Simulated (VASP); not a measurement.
**CeZn2Ni under changes of volume**

One of the cells (18.733 Å³/atom); the others are scaled copies at fixed shape and fractional positions:

```
Ce Zn Ni
1.0
     3.88998    0.00000    0.00000
     0.00000    3.88998    0.00000
     0.00000    0.00000    4.95185
Ce Zn Ni
1 2 1
Direct
  0.00000 0.00000 0.00000
  0.00000 0.50000 0.50000
  0.50000 0.00000 0.50000
  0.50000 0.50000 0.00000
```

The cell comes from a database or a generator and needn't be the stable form of this composition.

* Program: VASP 6.6.1
* Functional: PBE
* Potentials or basis: VASP PAW PBE potentials, release 64 (Ce, Zn, Ni)
* Cutoff: 520 eV
* k mesh: 7 × 7 × 6
* Occupations: fermi-dirac, width 0.05 eV
* Spin: collinear spin, ferromagnetic start
* Starting moments: [1.0, 0.0, 0.0, 1.0] μB

```tsv
volume (Å³/atom)	energy over the lowest point (meV/atom)	pressure (GPa)
17.264	20.61	5.9
17.631	9.50	3.9
17.998	2.66	2.1
18.733	0.00	-0.8
19.100	3.44	-2.1
19.467	?	?
```

What does the run at 19.467 Å³/atom give?

Energy over the lowest point 9.61 meV/atom; pressure -3.2 GPa.

Worked out: A Birch-Murnaghan fit of order 3 (a polynomial in V^(-2/3)) to the other rows has its minimum at 18.50 Å³/atom with B0 = V·E''(V) = 72 GPa and B' = 4.6 at fixed shape and positions, which overstates the stiffness. It gives 9.61 meV/atom at 19.467 Å³/atom, against the run's 9.61, and -dE/dV = -3.2 GPa, against -3.2.

Energies are extrapolated to zero smearing.

Caveats: the magnetic or orbital state may not be the lowest; without U or exact exchange the f levels are misplaced, which can close gaps and shift moments and volumes.

Time and hardware: 6 timed runs behind this (PBE equation of state; inputs of 4 atoms) took 2.4 to 13 min of wall time each (median 5.4 min), on one MPI rank of Intel Xeon 6975P-C (Granite Rapids). Launch command: `mpirun -np 1 vasp_std > vasp.out`. The hosts were shared with other jobs, which can slow a run.
